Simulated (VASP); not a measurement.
# Co3W (Pm-3m) in VASP: single point with r2SCAN

Aim: the single point of Co3W with r2SCAN.

All numbers are computed with VASP 6.6.1; they aren't measurements. Logs are shortened: lines on timing, memory, paths and dates and some standing lists are left out, and cuts for length are marked.

### Step 1. The cell of the first run

Symmetry: Pm-3m, No. 221, cubic system. The conventional cell has a = 3.416 Å, b = 3.416 Å, c = 3.416 Å, α = 90.00°, β = 90.00°, γ = 90.00°. Within 3.2 Å of Co (site symmetry 4/mmm) lie 8 Co at 2.42 Å and 4 W at 2.42 Å. Within 3.2 Å of W (site symmetry m-3m) lie 12 Co at 2.42 Å.

### Step 2. Single point, r2SCAN, collinear spin, ferrimagnetic start (9.97 Å³/atom)

The input, POSCAR:

```
Co3W
1.0
    3.4159589377      0.0000000000      0.0000000000
    0.0000000000      3.4159589377      0.0000000000
    0.0000000000      0.0000000000      3.4159589377
Co W
3 1
Direct
    0.5000000000      0.5000000000      0.0000000000
    0.5000000000      0.0000000000      0.5000000000
    0.0000000000      0.5000000000      0.5000000000
    0.0000000000      0.0000000000      0.0000000000
```

The input, INCAR.step1:

```
PREC = Accurate
ENCUT = 660
ISMEAR = 0
SIGMA = 0.1
LREAL = F
LASPH = T
NELM = 200
ISPIN = 2
MAGMOM = -0.53 -0.53 -0.53 0.2
LMAXMIX = 4
NBANDS = 32
GGA = PE
ALGO = Normal
EDIFF = 1E-5
LWAVE = T
LCHARG = F
GGA_COMPAT = F
```

The input, INCAR.step2:

```
PREC = Accurate
ENCUT = 660
EDIFF = 1E-6
ISMEAR = 0
SIGMA = 0.1
LREAL = F
LASPH = T
NELM = 200
ALGO = Normal
ISIF = 2
LWAVE = F
LCHARG = F
ISPIN = 2
MAGMOM = -0.53 -0.53 -0.53 0.2
LORBIT = 11
LMAXMIX = 4
METAGGA = R2SCAN
LMIXTAU = T
NBANDS = 32
ISTART = 1
GGA_COMPAT = F
```

The input, KPOINTS:

```
regular mesh
0
Gamma
  12 12 12
```

Potentials or basis: VASP PAW PBE potentials, release 64 (Co, W_sv).

Started as:

```console
cat potpaw_PBE.64/Co/POTCAR potpaw_PBE.64/W_sv/POTCAR > POTCAR
cp INCAR.step1 INCAR
mpirun -np 1 vasp_std > vasp.out
cp INCAR.step2 INCAR
mpirun -np 1 vasp_std > vasp.out
```

OUTCAR:

```text
PREC = Accurate
   ENCUT = 660
   EDIFF = 1E-6
   ISMEAR = 0
   LREAL = F
   LASPH = T
   NELM = 200
   ISIF = 2
   ISPIN = 2
   LORBIT = 11
   METAGGA = R2SCAN
   ISTART = 1

 ion  position               nearest neighbor table
   1  0.500  0.500  0.000-   2 2.42   3 2.42   4 2.42   2 2.42   3 2.42   2 2.42   4 2.42   2 2.42
                             3 2.42   4 2.42   3 2.42   4 2.42
   2  0.500  0.000  0.500-   1 2.42   3 2.42   4 2.42   1 2.42   4 2.42   1 2.42   3 2.42   1 2.42
                             3 2.42   4 2.42   4 2.42   3 2.42
   3  0.000  0.500  0.500-   1 2.42   2 2.42   4 2.42   1 2.42   4 2.42   2 2.42   4 2.42   4 2.42
                             1 2.42   2 2.42   1 2.42   2 2.42
   4  0.000  0.000  0.000-   1 2.42   2 2.42   3 2.42   2 2.42   3 2.42   1 2.42   3 2.42   3 2.42
                             1 2.42   2 2.42   2 2.42   1 2.42

  LATTYP: Found a simple cubic cell.
 ALAT       =     3.4159589377

  Lattice vectors:

 A1 = (   3.4159589377,   0.0000000000,   0.0000000000)
 A2 = (   0.0000000000,   3.4159589377,   0.0000000000)
 A3 = (   0.0000000000,   0.0000000000,   3.4159589377)

Analysis of symmetry for initial positions (statically):
=====================================================================
 Subroutine PRICEL returns:
 Original cell was already a primitive cell.

 Routine SETGRP: Setting up the symmetry group for a
 simple cubic supercell.

 Subroutine GETGRP returns: Found 48 space group operations
 (whereof 48 operations were pure point group operations)
 out of a pool of 48 trial point group operations.

The static configuration has the point symmetry O_h .

Analysis of symmetry for dynamics (positions and initial velocities):
=====================================================================
 Subroutine PRICEL returns:
 Original cell was already a primitive cell.

 Routine SETGRP: Setting up the symmetry group for a
 simple cubic supercell.

 Subroutine GETGRP returns: Found 48 space group operations
 (whereof 48 operations were pure point group operations)
 out of a pool of 48 trial point group operations.

The dynamic configuration has the point symmetry O_h .

Analysis of structural, dynamic, and magnetic symmetry:
=====================================================================
 Subroutine PRICEL returns:
 Original cell was already a primitive cell.

 Routine SETGRP: Setting up the symmetry group for a
 simple cubic supercell.

 Subroutine GETGRP returns: Found 48 space group operations
 (whereof 48 operations were pure point group operations)
 out of a pool of 48 trial point group operations.

The overall configuration has the point symmetry O_h .

 Subroutine INISYM returns: Found 48 space group operations
 (whereof 48 operations are pure point group operations),
 and found     1 'primitive' translations

----------------------------------------------------------------------------------------

                                     Primitive cell

  volume of cell :      39.8601

  direct lattice vectors                    reciprocal lattice vectors
     3.415958938  0.000000000  0.000000000     0.292743566  0.000000000  0.000000000
     0.000000000  3.415958938  0.000000000     0.000000000  0.292743566  0.000000000
     0.000000000  0.000000000  3.415958938     0.000000000  0.000000000  0.292743566

  length of vectors
     3.415958938  3.415958938  3.415958938     0.292743566  0.292743566  0.292743566

  position of ions in fractional coordinates (direct lattice)
     0.500000000  0.500000000  0.000000000
     0.500000000  0.000000000  0.500000000
     0.000000000  0.500000000  0.500000000
     0.000000000  0.000000000  0.000000000

  ion indices of the primitive-cell ions
   primitive index   ion index
                 1           1
                 2           2
                 3           3
                 4           4

----------------------------------------------------------------------------------------

 KPOINTS: regular mesh

Automatic generation of k-mesh.
 Grid dimensions read from file:
 generate k-points for:   12   12   12

 Generating k-lattice:

  Cartesian coordinates                     Fractional coordinates (reciprocal lattice)
     0.024395297  0.000000000  0.000000000     0.083333333  0.000000000  0.000000000
     0.000000000  0.024395297  0.000000000     0.000000000  0.083333333  0.000000000
     0.000000000  0.000000000  0.024395297     0.000000000  0.000000000  0.083333333

  Length of vectors
     0.024395297  0.024395297  0.024395297

  Shift w.r.t. Gamma in fractional coordinates (k-lattice)
     0.000000000  0.000000000  0.000000000

 Subroutine IBZKPT returns following result:
 ===========================================

 Found     84 irreducible k-points:

 Following reciprocal coordinates:
            Coordinates               Weight
  0.000000  0.000000  0.000000      1.000000
  0.083333  0.000000  0.000000      6.000000
  0.166667  0.000000  0.000000      6.000000
  0.250000  0.000000  0.000000      6.000000
  0.333333  0.000000  0.000000      6.000000
  0.416667  0.000000  0.000000      6.000000
[... 16 lines left out ...]
  0.333333  0.333333  0.000000     12.000000
  0.416667  0.333333  0.000000     24.000000
 [... further k-points ...]
   k-points           NKPTS =     84   k-points in BZ     NKDIM =     84   number of bands    NBANDS=     32
   number of dos      NEDOS =    301   number of ions     NIONS =      4
   total plane-waves  NPLWV =  27000
   dimension x,y,z NGX =    30 NGY =   30 NGZ =   30
   dimension x,y,z NGXF=    60 NGYF=   60 NGZF=   60
   ions per type =               3   1
   NGX,Y,Z   is equivalent  to a cutoff of  14.60, 14.60, 14.60 a.u.
   NGXF,Y,Z  is equivalent  to a cutoff of  29.20, 29.20, 29.20 a.u.
 SYSTEM =  unknown system
   PREC   = accura    normal or accurate (medium, high low for compatibility)
   ISTART =      1    job   : 0-new  1-cont  2-samecut
   ICHARG =      0    charge: 1-file 2-atom 10-const
   ISPIN  =      2    spin polarized calculation?
   LNONCOLLINEAR =      F non collinear calculations
   LSORBIT =      F    spin-orbit coupling
   LASPH  =      T    aspherical Exc in radial PAW
   ENCUT  =  660.0 eV  48.51 Ry    6.96 a.u.   7.16  7.16  7.16*2*pi/ulx,y,z
   NELM   =    200;   NELMIN=  2; NELMDL=  0     # of ELM steps
   EDIFF  = 0.1E-05   stopping-criterion for ELM
   LREAL  =      F    real-space projection
   EDIFFG = 0.1E-04   stopping-criterion for IOM
   NSW    =      0    number of steps for IOM
   IBRION =     -1    ionic relax: 0-MD 1-quasi-New 2-CG
   NFREE  =      0    steps in history (QN), initial steepest desc. (CG)
   ISIF   =      2    stress and relaxation
   ISYM   =      2    0-nonsym 1-usesym 2-fastsym
   POTIM  = 0.5000    time-step for ionic-motion
   TEBEG  =    0.0;   TEEND  =   0.0 temperature during run
   PSTRESS=    0.0 pullay stress
   NELECT =      41.0000    total number of electrons
   NUPDOWN=      -1.0000    fix difference up-down
   EMIN   =  10.00;   EMAX   =-10.00  energy-range for DOS
   EFERMI =   0.00;   METHOD = LEGACY
   ISMEAR =     0;   SIGMA  =   0.10  broadening in eV -4-tet -1-fermi 0-gaus
   EFERMI_NEDOS =   21; number of points for ismear=-14 and -15
   IALGO  =     38    algorithm
   IMIX   =      4    mixing-type and parameters
     AMIX     =   0.40;   BMIX     =  1.00
     AMIX_MAG =   1.60;   BMIX_MAG =  1.00
  volume/ion in A,a.u.               =       9.97        67.25
  Fermi-wavevector in a.u.,A,eV,Ry     =   1.652558  3.122883 37.156819  2.730949
  Thomas-Fermi vector in A             =   2.741147
   LORBIT       =     11    0 simple, 1 ext, 2 COOP (PROOUT), +10 PAW based schemes
   METAGGA = R2SCAN    functional components
   LHFCALC =     F    Hartree Fock is set to
   AEXX    =    0.0000 exact exchange contribution
   IVDW    =     0    specifies the selected vdW correction
   LEPSILON=     F    determine dielectric tensor
   LRPA    =     F    only Hartree local field effects (RPA)
 spin polarized calculation
 Gauss-broadening in eV      SIGMA  =   0.10
  energy-cutoff  :      660.00
  volume of cell :       39.86
 maximum number of plane-waves:      1568
 NGX is ok and might be reduce to    30
   NGX = 15   NGY = 15   NGZ = 15

 number of electron      41.0000011 magnetization      -0.9249528

 Free energy of the ion-electron system (eV)
  ---------------------------------------------------
  ext. energy  EPLUGINS =         0.00000000
  ---------------------------------------------------
  free energy    TOTEN  =       -89.69227182 eV

  energy without entropy =      -89.68671897  energy(sigma->0) =      -89.68949540

 E-fermi :  13.6825     XC(G=0): -16.0896

 val. band max:       13.6652299068   @ k =   0.5000   0.4167   0.1667
 cond. band min:      13.6834926573   @ k =   0.4167   0.2500   0.0000
 fundamental gap:      0.0182627505
 Fermi energy:        13.6825308606

 spin component 1

 k-point     1 :       0.0000    0.0000    0.0000
  band No.  band energies     occupation
      1     -62.7849      1.00000
      2     -26.4328      1.00000
      3     -26.4328      1.00000
      4     -26.4328      1.00000
      5       2.6673      1.00000
      6       6.2117      1.00000
[... 24 lines left out ...]
     31      27.5276      0.00000
     32      27.5276      0.00000

 k-point     2 :       0.0833    0.0000    0.0000
  band No.  band energies     occupation
      1     -62.7846      1.00000
      2     -26.4429      1.00000
      3     -26.4334      1.00000
      4     -26.4334      1.00000
      5       2.7911      1.00000
      6       6.2842      1.00000
[... 24 lines left out ...]
     31      27.7033      0.00000
     32      27.7033      0.00000
[... 733 lines left out ...]
     31      27.7642      0.00000
     32      28.8442      0.00000

 k-point    24 :       0.4167    0.3333    0.0000
  band No.  band energies     occupation
      1     -62.7768      1.00000
      2     -26.5531      1.00000
      3     -26.5265      1.00000
      4     -26.4479      1.00000
      5       6.6042      1.00000
      6       7.6892      1.00000
[... 24 lines left out ...]
     31      27.8914      0.00000
     32      28.3618      0.00000

 [... further k-points ...]

 spin component 2

 k-point     1 :       0.0000    0.0000    0.0000
  band No.  band energies     occupation
      1     -62.6990      1.00000
      2     -26.3202      1.00000
      3     -26.3202      1.00000
      4     -26.3202      1.00000
      5       2.8495      1.00000
      6       6.1699      1.00000
[... 24 lines left out ...]
     31      27.5610      0.00000
     32      27.5610      0.00000

 k-point     2 :       0.0833    0.0000    0.0000
  band No.  band energies     occupation
      1     -62.6987      1.00000
      2     -26.3302      1.00000
      3     -26.3209      1.00000
      4     -26.3209      1.00000
      5       2.9726      1.00000
      6       6.2420      1.00000
[... 24 lines left out ...]
     31      27.7317      0.00000
     32      27.7317      0.00000
[... 733 lines left out ...]
     31      27.6912      0.00000
     32      28.7262      0.00000

 k-point    24 :       0.4167    0.3333    0.0000
  band No.  band energies     occupation
      1     -62.6910      1.00000
      2     -26.4386      1.00000
      3     -26.4124      1.00000
      4     -26.3352      1.00000
      5       6.7483      1.00000
      6       7.7947      1.00000
[... 24 lines left out ...]
     31      27.8139      0.00000
     32      28.2881      0.00000

 [... further k-points ...]
[... 5 lines left out ...]
  --------------------------------------------------------------------------------------
  -------------------------------------------------------------------------------------
  Total       12.9007388     12.9007388     12.9007388     -0.0000000      0.0000000     -0.0000000
  in kB      518.5459408    518.5459408    518.5459408     -0.0000000      0.0000000     -0.0000000
  external PRESSURE =     518.5459408 kB  Pullay stress =       0.0000000 kB

 VOLUME and BASIS-vectors are now :
 -----------------------------------------------------------------------------
  energy-cutoff  :      660.00
  volume of cell :       39.86
      direct lattice vectors                 reciprocal lattice vectors
     3.415958938  0.000000000  0.000000000     0.292743566  0.000000000  0.000000000
     0.000000000  3.415958938  0.000000000     0.000000000  0.292743566  0.000000000
     0.000000000  0.000000000  3.415958938     0.000000000  0.000000000  0.292743566

 POSITION                                       TOTAL-FORCE (eV/Angst)
 -----------------------------------------------------------------------------------
      1.70798      1.70798      0.00000         0.000000      0.000000      0.000000
      1.70798      0.00000      1.70798         0.000000      0.000000      0.000000
      0.00000      1.70798      1.70798         0.000000      0.000000      0.000000
      0.00000      0.00000      0.00000         0.000000      0.000000      0.000000
 -----------------------------------------------------------------------------------
    total drift:                                0.000000      0.000000     -0.000000

  FREE ENERGIE OF THE ION-ELECTRON SYSTEM (eV)
  ---------------------------------------------------
  free  energy   TOTEN  =       -89.6922718206 eV

  energy  without entropy=      -89.6867189749  energy(sigma->0) =      -89.68949540

 total charge

# of ion       s       p       d       tot
------------------------------------------
    1        0.605   0.773   7.508   8.886
    2        0.605   0.773   7.508   8.886
    3        0.605   0.773   7.508   8.886
    4        2.483   6.428   3.462  12.372
--------------------------------------------------
tot          4.297   8.748  25.985  39.030

 magnetization (x)

# of ion       s       p       d       tot
------------------------------------------
    1        0.006   0.028  -0.416  -0.382
    2        0.006   0.028  -0.416  -0.382
    3        0.006   0.028  -0.416  -0.382
    4        0.005   0.028   0.138   0.172
--------------------------------------------------
tot          0.022   0.112  -1.109  -0.975
```

It took 29 min on 1 thread of Oxide Virtual Turin-like, shared host; peak memory 0.33 GiB.

What came out:

* Free energy: -89.6923 eV
* Pressure: 51.9 GPa
* Net moment: -0.92 μB per cell
* Site moments: Co -0.38; W +0.17 μB
* Valence electrons inside the program's atomic spheres: Co 8.89; W 12.37

Caveat: the cell stands under pressure; the PAW data sets were made with another functional, which shifts forces and pressure a little; spin-orbit coupling is left out, which moves the levels of the heavy elements.
